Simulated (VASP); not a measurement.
# YCu (Pm-3m) in VASP: settings compared, part 4 of 6

VASP 6.6.1.

### 44 Equation of state, r2SCAN, 20.06 Å³/atom

Input file INCAR:

```
SYSTEM = YCu
PREC = Accurate ; ENCUT = 460
EDIFF = 1E-6 ; ISMEAR = 1
SIGMA = 0.05 ; LREAL = .FALSE.
LASPH = .TRUE. ; NELM = 100
ALGO = Normal ; ISIF = 2
LWAVE = .FALSE. ; LCHARG = .FALSE.
METAGGA = R2SCAN ; LMIXTAU = .TRUE.
ADDGRID = .FALSE.
```

Input file KPOINTS:

```
Automatic mesh
0
G
  6 6 6
  0 0 0
```

Input file POSCAR:

```
YCu
1.0
    3.4231825432      0.0000000000      0.0000000000
    0.0000000000      3.4231825432      0.0000000000
    0.0000000000      0.0000000000      3.4231825432
Y Cu
1 1
Direct
    0.0000000000      0.0000000000      0.0000000000
    0.5000000000      0.5000000000      0.5000000000
```

On the command line:

```
> cat potpaw_PBE.64/Y_sv/POTCAR potpaw_PBE.64/Cu/POTCAR > POTCAR
> mpirun -np 1 vasp_std > vasp.out
```

It took 49 s on 1 thread of Intel Xeon Platinum 8375C at 2.90GHz (Ice Lake), shared host; peak memory 0.16 GiB.

These settings aren't checked as converged: the numbers below hold their error.

Results:

- Free energy: -31.5678 eV
- Pressure: 3.1 GPa
- Band gap on the k mesh: none (metal or under the smearing width)

Caveat: the PAW data sets were made with another functional, which shifts forces and pressure a little.

### 45 Equation of state, r2SCAN, 21.30 Å³/atom

INCAR is that of step 44.

KPOINTS is that of step 44.

Input file POSCAR:

```
YCu
1.0
    3.4923563831      0.0000000000      0.0000000000
    0.0000000000      3.4923563831      0.0000000000
    0.0000000000      0.0000000000      3.4923563831
Y Cu
1 1
Direct
    0.0000000000      0.0000000000      0.0000000000
    0.5000000000      0.5000000000      0.5000000000
```

Potentials or basis: VASP PAW PBE potentials, release 64 (Y_sv, Cu).

On the command line:

```
> cat potpaw_PBE.64/Y_sv/POTCAR potpaw_PBE.64/Cu/POTCAR > POTCAR
> mpirun -np 1 vasp_std > vasp.out
```

Wall time 39 s (1 thread of Intel Xeon Platinum 8375C at 2.90GHz (Ice Lake), shared host); peak memory 0.16 GiB.

These settings aren't checked as converged: the numbers below hold their error.

What came out:

```
Free energy            : -31.5803 eV
Pressure               : -1.7 GPa
Band gap on the k mesh : none (metal or under the smearing width)
```

Caveat: the PAW data sets were made with another functional, which shifts forces and pressure a little.

### 46 Equation of state, r2SCAN, 20.06 Å³/atom

INCAR: that of step 45 with these lines changed.

```diff
@@ -3,3 +3,3 @@
 EDIFF = 1E-6 ; ISMEAR = 1
-SIGMA = 0.05 ; LREAL = .FALSE.
+SIGMA = 0.02 ; LREAL = .FALSE.
 LASPH = .TRUE. ; NELM = 100
```

KPOINTS is that of step 45.

Input file POSCAR:

```
YCu
1.0
    3.4231825432      0.0000000000      0.0000000000
    0.0000000000      3.4231825432      0.0000000000
    0.0000000000      0.0000000000      3.4231825432
Y Cu
1 1
Direct
    0.0000000000      0.0000000000      0.0000000000
    0.5000000000      0.5000000000      0.5000000000
```

On the command line:

```
> cat potpaw_PBE.64/Y_sv/POTCAR potpaw_PBE.64/Cu/POTCAR > POTCAR
> mpirun -np 1 vasp_std > vasp.out
```

Run time: 39 s. Hardware: 1 thread of Intel Xeon Platinum 8375C at 2.90GHz (Ice Lake), shared host; peak memory 0.16 GiB.

The run converged, but some of its settings lie outside the range that counts as converged, so its numbers aren't taken as properties of the crystal.

Results:

```
Free energy            : -31.5675 eV
Pressure               : 2.9 GPa
Band gap on the k mesh : none (metal or under the smearing width)
```

Caveat: the PAW data sets were made with another functional, which shifts forces and pressure a little.

### 47 Equation of state, r2SCAN, 21.30 Å³/atom

INCAR is that of step 46.

KPOINTS is that of step 46.

Input file POSCAR:

```
YCu
1.0
    3.4923563831      0.0000000000      0.0000000000
    0.0000000000      3.4923563831      0.0000000000
    0.0000000000      0.0000000000      3.4923563831
Y Cu
1 1
Direct
    0.0000000000      0.0000000000      0.0000000000
    0.5000000000      0.5000000000      0.5000000000
```

On the command line:

```
> cat potpaw_PBE.64/Y_sv/POTCAR potpaw_PBE.64/Cu/POTCAR > POTCAR
> mpirun -np 1 vasp_std > vasp.out
```

It took 56 s on 1 thread of Intel Xeon Platinum 8375C at 2.90GHz (Ice Lake), shared host; peak memory 0.16 GiB.

The run converged, but some of its settings lie outside the range that counts as converged, so its numbers aren't taken as properties of the crystal.

What came out:

```
Free energy            : -31.5800 eV
Pressure               : -1.7 GPa
Band gap on the k mesh : none (metal or under the smearing width)
```

Caveat: the PAW data sets were made with another functional, which shifts forces and pressure a little.

### 48 Equation of state, r2SCAN, 20.06 Å³/atom

Input file INCAR:

```
SYSTEM = YCu
PREC = Low ; ENCUT = 460
EDIFF = 1E-6 ; ISMEAR = 1
SIGMA = 0.15 ; LREAL = .FALSE.
LASPH = .TRUE. ; NELM = 100
ALGO = Normal ; ISIF = 2
LWAVE = .FALSE. ; LCHARG = .FALSE.
METAGGA = R2SCAN ; LMIXTAU = .TRUE.
ADDGRID = .FALSE.
```

KPOINTS is that of step 47.

Input file POSCAR:

```
YCu
1.0
    3.4231825432      0.0000000000      0.0000000000
    0.0000000000      3.4231825432      0.0000000000
    0.0000000000      0.0000000000      3.4231825432
Y Cu
1 1
Direct
    0.0000000000      0.0000000000      0.0000000000
    0.5000000000      0.5000000000      0.5000000000
```

Potentials or basis: VASP PAW PBE potentials, release 64 (Y_sv, Cu).

On the command line:

```
> cat potpaw_PBE.64/Y_sv/POTCAR potpaw_PBE.64/Cu/POTCAR > POTCAR
> mpirun -np 1 vasp_std > vasp.out
```

Wall time 33 s (1 thread of Intel Xeon Platinum 8375C at 2.90GHz (Ice Lake), shared host); peak memory 0.12 GiB.

The run converged, but some of its settings lie outside the range that counts as converged, so its numbers aren't taken as properties of the crystal.

Results:

* Free energy: -31.5636 eV
* Pressure: 4.2 GPa
* Band gap on the k mesh: none (metal or under the smearing width)

Caveat: the PAW data sets were made with another functional, which shifts forces and pressure a little.

### 49 Equation of state, r2SCAN, 21.30 Å³/atom

INCAR is that of step 48.

KPOINTS is that of step 48.

Input file POSCAR:

```
YCu
1.0
    3.4923563831      0.0000000000      0.0000000000
    0.0000000000      3.4923563831      0.0000000000
    0.0000000000      0.0000000000      3.4923563831
Y Cu
1 1
Direct
    0.0000000000      0.0000000000      0.0000000000
    0.5000000000      0.5000000000      0.5000000000
```

On the command line:

```
> cat potpaw_PBE.64/Y_sv/POTCAR potpaw_PBE.64/Cu/POTCAR > POTCAR
> mpirun -np 1 vasp_std > vasp.out
```

Wall time 26 s (1 thread of Intel Xeon Platinum 8375C at 2.90GHz (Ice Lake), shared host); peak memory 0.12 GiB.

These settings aren't checked as converged: the numbers below hold their error.

Results:

| Item | Value |
| --- | --- |
| Free energy | -31.5969 eV |
| Pressure | -0.3 GPa |
| Band gap on the k mesh | none (metal or under the smearing width) |

Caveat: the PAW data sets were made with another functional, which shifts forces and pressure a little.

### 50 Equation of state, r2SCAN, 20.06 Å³/atom

INCAR: that of step 49 with these lines changed.

```diff
@@ -1,3 +1,3 @@
 SYSTEM = YCu
-PREC = Low ; ENCUT = 460
+PREC = Normal ; ENCUT = 460
 EDIFF = 1E-6 ; ISMEAR = 1
```

KPOINTS is that of step 49.

Input file POSCAR:

```
YCu
1.0
    3.4231825432      0.0000000000      0.0000000000
    0.0000000000      3.4231825432      0.0000000000
    0.0000000000      0.0000000000      3.4231825432
Y Cu
1 1
Direct
    0.0000000000      0.0000000000      0.0000000000
    0.5000000000      0.5000000000      0.5000000000
```

On the command line:

```
> cat potpaw_PBE.64/Y_sv/POTCAR potpaw_PBE.64/Cu/POTCAR > POTCAR
> mpirun -np 1 vasp_std > vasp.out
```

It took 26 s on 1 thread of Intel Xeon Platinum 8375C at 2.90GHz (Ice Lake), shared host; peak memory 0.13 GiB.

The run converged, but some of its settings lie outside the range that counts as converged, so its numbers aren't taken as properties of the crystal.

Results:

* Free energy: -31.5664 eV
* Pressure: 3.1 GPa
* Band gap on the k mesh: none (metal or under the smearing width)

Caveat: the PAW data sets were made with another functional, which shifts forces and pressure a little.

### 51 Equation of state, r2SCAN, 21.30 Å³/atom

INCAR is that of step 50.

KPOINTS is that of step 50.

Input file POSCAR:

```
YCu
1.0
    3.4923563831      0.0000000000      0.0000000000
    0.0000000000      3.4923563831      0.0000000000
    0.0000000000      0.0000000000      3.4923563831
Y Cu
1 1
Direct
    0.0000000000      0.0000000000      0.0000000000
    0.5000000000      0.5000000000      0.5000000000
```

Potentials or basis: VASP PAW PBE potentials, release 64 (Y_sv, Cu).

On the command line:

```
> cat potpaw_PBE.64/Y_sv/POTCAR potpaw_PBE.64/Cu/POTCAR > POTCAR
> mpirun -np 1 vasp_std > vasp.out
```

Run time: 28 s. Hardware: 1 thread of Intel Xeon Platinum 8375C at 2.90GHz (Ice Lake), shared host; peak memory 0.14 GiB.

The run converged, but some of its settings lie outside the range that counts as converged, so its numbers aren't taken as properties of the crystal.

Results:

```
Free energy            : -31.5791 eV
Pressure               : -1.6 GPa
Band gap on the k mesh : none (metal or under the smearing width)
```

Caveat: the PAW data sets were made with another functional, which shifts forces and pressure a little.

### 52 Equation of state, r2SCAN, 20.06 Å³/atom

Input file INCAR:

```
SYSTEM = YCu
PREC = Accurate ; ENCUT = 460
EDIFF = 1E-6 ; ISMEAR = 1
SIGMA = 0.15 ; LREAL = Auto
LASPH = .TRUE. ; NELM = 100
ALGO = Normal ; ISIF = 2
LWAVE = .FALSE. ; LCHARG = .FALSE.
METAGGA = R2SCAN ; LMIXTAU = .TRUE.
ADDGRID = .FALSE.
```

KPOINTS is that of step 51.

Input file POSCAR:

```
YCu
1.0
    3.4231825432      0.0000000000      0.0000000000
    0.0000000000      3.4231825432      0.0000000000
    0.0000000000      0.0000000000      3.4231825432
Y Cu
1 1
Direct
    0.0000000000      0.0000000000      0.0000000000
    0.5000000000      0.5000000000      0.5000000000
```

On the command line:

```
> cat potpaw_PBE.64/Y_sv/POTCAR potpaw_PBE.64/Cu/POTCAR > POTCAR
> mpirun -np 1 vasp_std > vasp.out
```

Run time: 58 s. Hardware: 1 thread of Intel Xeon Platinum 8375C at 2.90GHz (Ice Lake), shared host; peak memory 0.16 GiB.

The run converged, but some of its settings lie outside the range that counts as converged, so its numbers aren't taken as properties of the crystal.

What came out:

- Free energy: -31.5679 eV
- Pressure: 3.1 GPa
- Band gap on the k mesh: none (metal or under the smearing width)

Caveat: the PAW data sets were made with another functional, which shifts forces and pressure a little.

### 53 Equation of state, r2SCAN, 21.30 Å³/atom

INCAR is that of step 52.

KPOINTS is that of step 52.

Input file POSCAR:

```
YCu
1.0
    3.4923563831      0.0000000000      0.0000000000
    0.0000000000      3.4923563831      0.0000000000
    0.0000000000      0.0000000000      3.4923563831
Y Cu
1 1
Direct
    0.0000000000      0.0000000000      0.0000000000
    0.5000000000      0.5000000000      0.5000000000
```

On the command line:

```
> cat potpaw_PBE.64/Y_sv/POTCAR potpaw_PBE.64/Cu/POTCAR > POTCAR
> mpirun -np 1 vasp_std > vasp.out
```

It took 41 s on 1 thread of Intel Xeon Platinum 8375C at 2.90GHz (Ice Lake), shared host; peak memory 0.15 GiB.

These settings aren't checked as converged: the numbers below hold their error.

What came out:

| Property | Result |
| --- | --- |
| Free energy | -31.5806 eV |
| Pressure | -1.7 GPa |
| Band gap on the k mesh | none (metal or under the smearing width) |

Caveat: the PAW data sets were made with another functional, which shifts forces and pressure a little.

### 54 Equation of state, r2SCAN, 20.06 Å³/atom

INCAR: that of step 53 with these lines changed.

```diff
@@ -2,4 +2,4 @@
 PREC = Accurate ; ENCUT = 460
-EDIFF = 1E-6 ; ISMEAR = 1
-SIGMA = 0.15 ; LREAL = Auto
+EDIFF = 0.01 ; ISMEAR = 1
+SIGMA = 0.15 ; LREAL = .FALSE.
 LASPH = .TRUE. ; NELM = 100
```

KPOINTS is that of step 53.

Input file POSCAR:

```
YCu
1.0
    3.4231825432      0.0000000000      0.0000000000
    0.0000000000      3.4231825432      0.0000000000
    0.0000000000      0.0000000000      3.4231825432
Y Cu
1 1
Direct
    0.0000000000      0.0000000000      0.0000000000
    0.5000000000      0.5000000000      0.5000000000
```

Potentials or basis: VASP PAW PBE potentials, release 64 (Y_sv, Cu).

On the command line:

```
> cat potpaw_PBE.64/Y_sv/POTCAR potpaw_PBE.64/Cu/POTCAR > POTCAR
> mpirun -np 1 vasp_std > vasp.out
```

Wall time 19 s (1 thread of Intel Xeon Platinum 8375C at 2.90GHz (Ice Lake), shared host); peak memory 0.16 GiB.

These settings aren't checked as converged: the numbers below hold their error.

Results:

```yaml
Free_energy: -31.5647 eV
Pressure: -8.6 GPa
Band_gap_on_the_k_mesh: none (metal or under the smearing width)
```

Caveat: the PAW data sets were made with another functional, which shifts forces and pressure a little.

### 55 Equation of state, r2SCAN, 21.30 Å³/atom

INCAR is that of step 54.

KPOINTS is that of step 54.

Input file POSCAR:

```
YCu
1.0
    3.4923563831      0.0000000000      0.0000000000
    0.0000000000      3.4923563831      0.0000000000
    0.0000000000      0.0000000000      3.4923563831
Y Cu
1 1
Direct
    0.0000000000      0.0000000000      0.0000000000
    0.5000000000      0.5000000000      0.5000000000
```

On the command line:

```
> cat potpaw_PBE.64/Y_sv/POTCAR potpaw_PBE.64/Cu/POTCAR > POTCAR
> mpirun -np 1 vasp_std > vasp.out
```

It took 26 s on 1 thread of Intel Xeon Platinum 8375C at 2.90GHz (Ice Lake), shared host; peak memory 0.15 GiB.

These settings aren't checked as converged: the numbers below hold their error.

What came out:

```yaml
Free_energy: -31.5773 eV
Pressure: -14.4 GPa
Band_gap_on_the_k_mesh: none (metal or under the smearing width)
```

Caveat: the PAW data sets were made with another functional, which shifts forces and pressure a little.

### 56 Equation of state, r2SCAN, 20.06 Å³/atom

INCAR: that of step 55 with these lines changed.

```diff
@@ -2,3 +2,3 @@
 PREC = Accurate ; ENCUT = 460
-EDIFF = 0.01 ; ISMEAR = 1
+EDIFF = 0.001 ; ISMEAR = 1
 SIGMA = 0.15 ; LREAL = .FALSE.
```

KPOINTS is that of step 55.

Input file POSCAR:

```
YCu
1.0
    3.4231825432      0.0000000000      0.0000000000
    0.0000000000      3.4231825432      0.0000000000
    0.0000000000      0.0000000000      3.4231825432
Y Cu
1 1
Direct
    0.0000000000      0.0000000000      0.0000000000
    0.5000000000      0.5000000000      0.5000000000
```

On the command line:

```
> cat potpaw_PBE.64/Y_sv/POTCAR potpaw_PBE.64/Cu/POTCAR > POTCAR
> mpirun -np 1 vasp_std > vasp.out
```

Wall time 48 s (1 thread of Intel Xeon Platinum 8375C at 2.90GHz (Ice Lake), shared host); peak memory 0.15 GiB.

These settings aren't checked as converged: the numbers below hold their error.

What came out:

| Item | Value |
| --- | --- |
| Free energy | -31.5676 eV |
| Pressure | 8.6 GPa |
| Band gap on the k mesh | none (metal or under the smearing width) |

Caveat: the PAW data sets were made with another functional, which shifts forces and pressure a little.

### 57 Equation of state, r2SCAN, 21.30 Å³/atom

INCAR is that of step 56.

KPOINTS is that of step 56.

Input file POSCAR:

```
YCu
1.0
    3.4923563831      0.0000000000      0.0000000000
    0.0000000000      3.4923563831      0.0000000000
    0.0000000000      0.0000000000      3.4923563831
Y Cu
1 1
Direct
    0.0000000000      0.0000000000      0.0000000000
    0.5000000000      0.5000000000      0.5000000000
```

Potentials or basis: VASP PAW PBE potentials, release 64 (Y_sv, Cu).

On the command line:

```
> cat potpaw_PBE.64/Y_sv/POTCAR potpaw_PBE.64/Cu/POTCAR > POTCAR
> mpirun -np 1 vasp_std > vasp.out
```

Wall time 45 s (1 thread of Intel Xeon Platinum 8375C at 2.90GHz (Ice Lake), shared host); peak memory 0.16 GiB.

These settings aren't checked as converged: the numbers below hold their error.

What came out:

```
Free energy            : -31.5802 eV
Pressure               : 1.3 GPa
Band gap on the k mesh : none (metal or under the smearing width)
```

Caveat: the PAW data sets were made with another functional, which shifts forces and pressure a little.

### 58 Equation of state, r2SCAN, 20.06 Å³/atom

INCAR: that of step 57 with these lines changed.

```diff
@@ -2,3 +2,3 @@
 PREC = Accurate ; ENCUT = 460
-EDIFF = 0.001 ; ISMEAR = 1
+EDIFF = 1E-4 ; ISMEAR = 1
 SIGMA = 0.15 ; LREAL = .FALSE.
```

KPOINTS is that of step 57.

Input file POSCAR:

```
YCu
1.0
    3.4231825432      0.0000000000      0.0000000000
    0.0000000000      3.4231825432      0.0000000000
    0.0000000000      0.0000000000      3.4231825432
Y Cu
1 1
Direct
    0.0000000000      0.0000000000      0.0000000000
    0.5000000000      0.5000000000      0.5000000000
```

On the command line:

```
> cat potpaw_PBE.64/Y_sv/POTCAR potpaw_PBE.64/Cu/POTCAR > POTCAR
> mpirun -np 1 vasp_std > vasp.out
```

Wall time 28 s (1 thread of Intel Xeon Platinum 8375C at 2.90GHz (Ice Lake), shared host); peak memory 0.16 GiB.

The run converged, but some of its settings lie outside the range that counts as converged, so its numbers aren't taken as properties of the crystal.

Results:

```
Free energy            : -31.5677 eV
Pressure               : 6.5 GPa
Band gap on the k mesh : none (metal or under the smearing width)
```

Caveat: the PAW data sets were made with another functional, which shifts forces and pressure a little.

### 59 Equation of state, r2SCAN, 21.30 Å³/atom

INCAR is that of step 58.

KPOINTS is that of step 58.

Input file POSCAR:

```
YCu
1.0
    3.4923563831      0.0000000000      0.0000000000
    0.0000000000      3.4923563831      0.0000000000
    0.0000000000      0.0000000000      3.4923563831
Y Cu
1 1
Direct
    0.0000000000      0.0000000000      0.0000000000
    0.5000000000      0.5000000000      0.5000000000
```

On the command line:

```
> cat potpaw_PBE.64/Y_sv/POTCAR potpaw_PBE.64/Cu/POTCAR > POTCAR
> mpirun -np 1 vasp_std > vasp.out
```

Run time: 32 s. Hardware: 1 thread of Intel Xeon Platinum 8375C at 2.90GHz (Ice Lake), shared host; peak memory 0.16 GiB.

These settings aren't checked as converged: the numbers below hold their error.

What came out:

```
Free energy            : -31.5804 eV
Pressure               : -1.8 GPa
Band gap on the k mesh : none (metal or under the smearing width)
```

Caveat: the PAW data sets were made with another functional, which shifts forces and pressure a little.

### 60 Equation of state, r2SCAN, 20.06 Å³/atom

INCAR: that of step 59 with these lines changed.

```diff
@@ -2,3 +2,3 @@
 PREC = Accurate ; ENCUT = 460
-EDIFF = 1E-4 ; ISMEAR = 1
+EDIFF = 1E-5 ; ISMEAR = 1
 SIGMA = 0.15 ; LREAL = .FALSE.
```

KPOINTS is that of step 59.

Input file POSCAR:

```
YCu
1.0
    3.4231825432      0.0000000000      0.0000000000
    0.0000000000      3.4231825432      0.0000000000
    0.0000000000      0.0000000000      3.4231825432
Y Cu
1 1
Direct
    0.0000000000      0.0000000000      0.0000000000
    0.5000000000      0.5000000000      0.5000000000
```

Potentials or basis: VASP PAW PBE potentials, release 64 (Y_sv, Cu).

On the command line:

```
> cat potpaw_PBE.64/Y_sv/POTCAR potpaw_PBE.64/Cu/POTCAR > POTCAR
> mpirun -np 1 vasp_std > vasp.out
```

It took 57 s on 1 thread of Intel Xeon Platinum 8375C at 2.90GHz (Ice Lake), shared host; peak memory 0.16 GiB.

The run converged, but some of its settings lie outside the range that counts as converged, so its numbers aren't taken as properties of the crystal.

Results:

```
Free energy            : -31.5677 eV
Pressure               : 3.2 GPa
Band gap on the k mesh : none (metal or under the smearing width)
```

Caveat: the PAW data sets were made with another functional, which shifts forces and pressure a little.

### 61 Equation of state, r2SCAN, 21.30 Å³/atom

INCAR is that of step 60.

KPOINTS is that of step 60.

Input file POSCAR:

```
YCu
1.0
    3.4923563831      0.0000000000      0.0000000000
    0.0000000000      3.4923563831      0.0000000000
    0.0000000000      0.0000000000      3.4923563831
Y Cu
1 1
Direct
    0.0000000000      0.0000000000      0.0000000000
    0.5000000000      0.5000000000      0.5000000000
```

On the command line:

```
> cat potpaw_PBE.64/Y_sv/POTCAR potpaw_PBE.64/Cu/POTCAR > POTCAR
> mpirun -np 1 vasp_std > vasp.out
```

Run time: 47 s. Hardware: 1 thread of Intel Xeon Platinum 8375C at 2.90GHz (Ice Lake), shared host; peak memory 0.16 GiB.

These settings aren't checked as converged: the numbers below hold their error.

Results:

```
Free energy            : -31.5805 eV
Pressure               : -1.6 GPa
Band gap on the k mesh : none (metal or under the smearing width)
```

Caveat: the PAW data sets were made with another functional, which shifts forces and pressure a little.

### 62 Equation of state, r2SCAN, 20.06 Å³/atom

Input file INCAR:

```
SYSTEM = YCu
PREC = Accurate ; ENCUT = 460
EDIFF = 1E-6 ; ISMEAR = 1
SIGMA = 0.15 ; LREAL = .FALSE.
LASPH = .TRUE. ; NELM = 100
ALGO = Normal ; ISIF = 2
LWAVE = .FALSE. ; LCHARG = .FALSE.
METAGGA = R2SCAN ; LMIXTAU = .TRUE.
ADDGRID = .TRUE.
```

KPOINTS is that of step 61.

Input file POSCAR:

```
YCu
1.0
    3.4231825432      0.0000000000      0.0000000000
    0.0000000000      3.4231825432      0.0000000000
    0.0000000000      0.0000000000      3.4231825432
Y Cu
1 1
Direct
    0.0000000000      0.0000000000      0.0000000000
    0.5000000000      0.5000000000      0.5000000000
```

On the command line:

```
> cat potpaw_PBE.64/Y_sv/POTCAR potpaw_PBE.64/Cu/POTCAR > POTCAR
> mpirun -np 1 vasp_std > vasp.out
```

Wall time 44 s (1 thread of Intel Xeon Platinum 8375C at 2.90GHz (Ice Lake), shared host); peak memory 0.25 GiB.

The run converged, but some of its settings lie outside the range that counts as converged, so its numbers aren't taken as properties of the crystal.

What came out:

* Free energy: -31.5678 eV
* Pressure: 3.1 GPa
* Band gap on the k mesh: none (metal or under the smearing width)

Caveat: the PAW data sets were made with another functional, which shifts forces and pressure a little.

(Continued in part 5 of 6.)
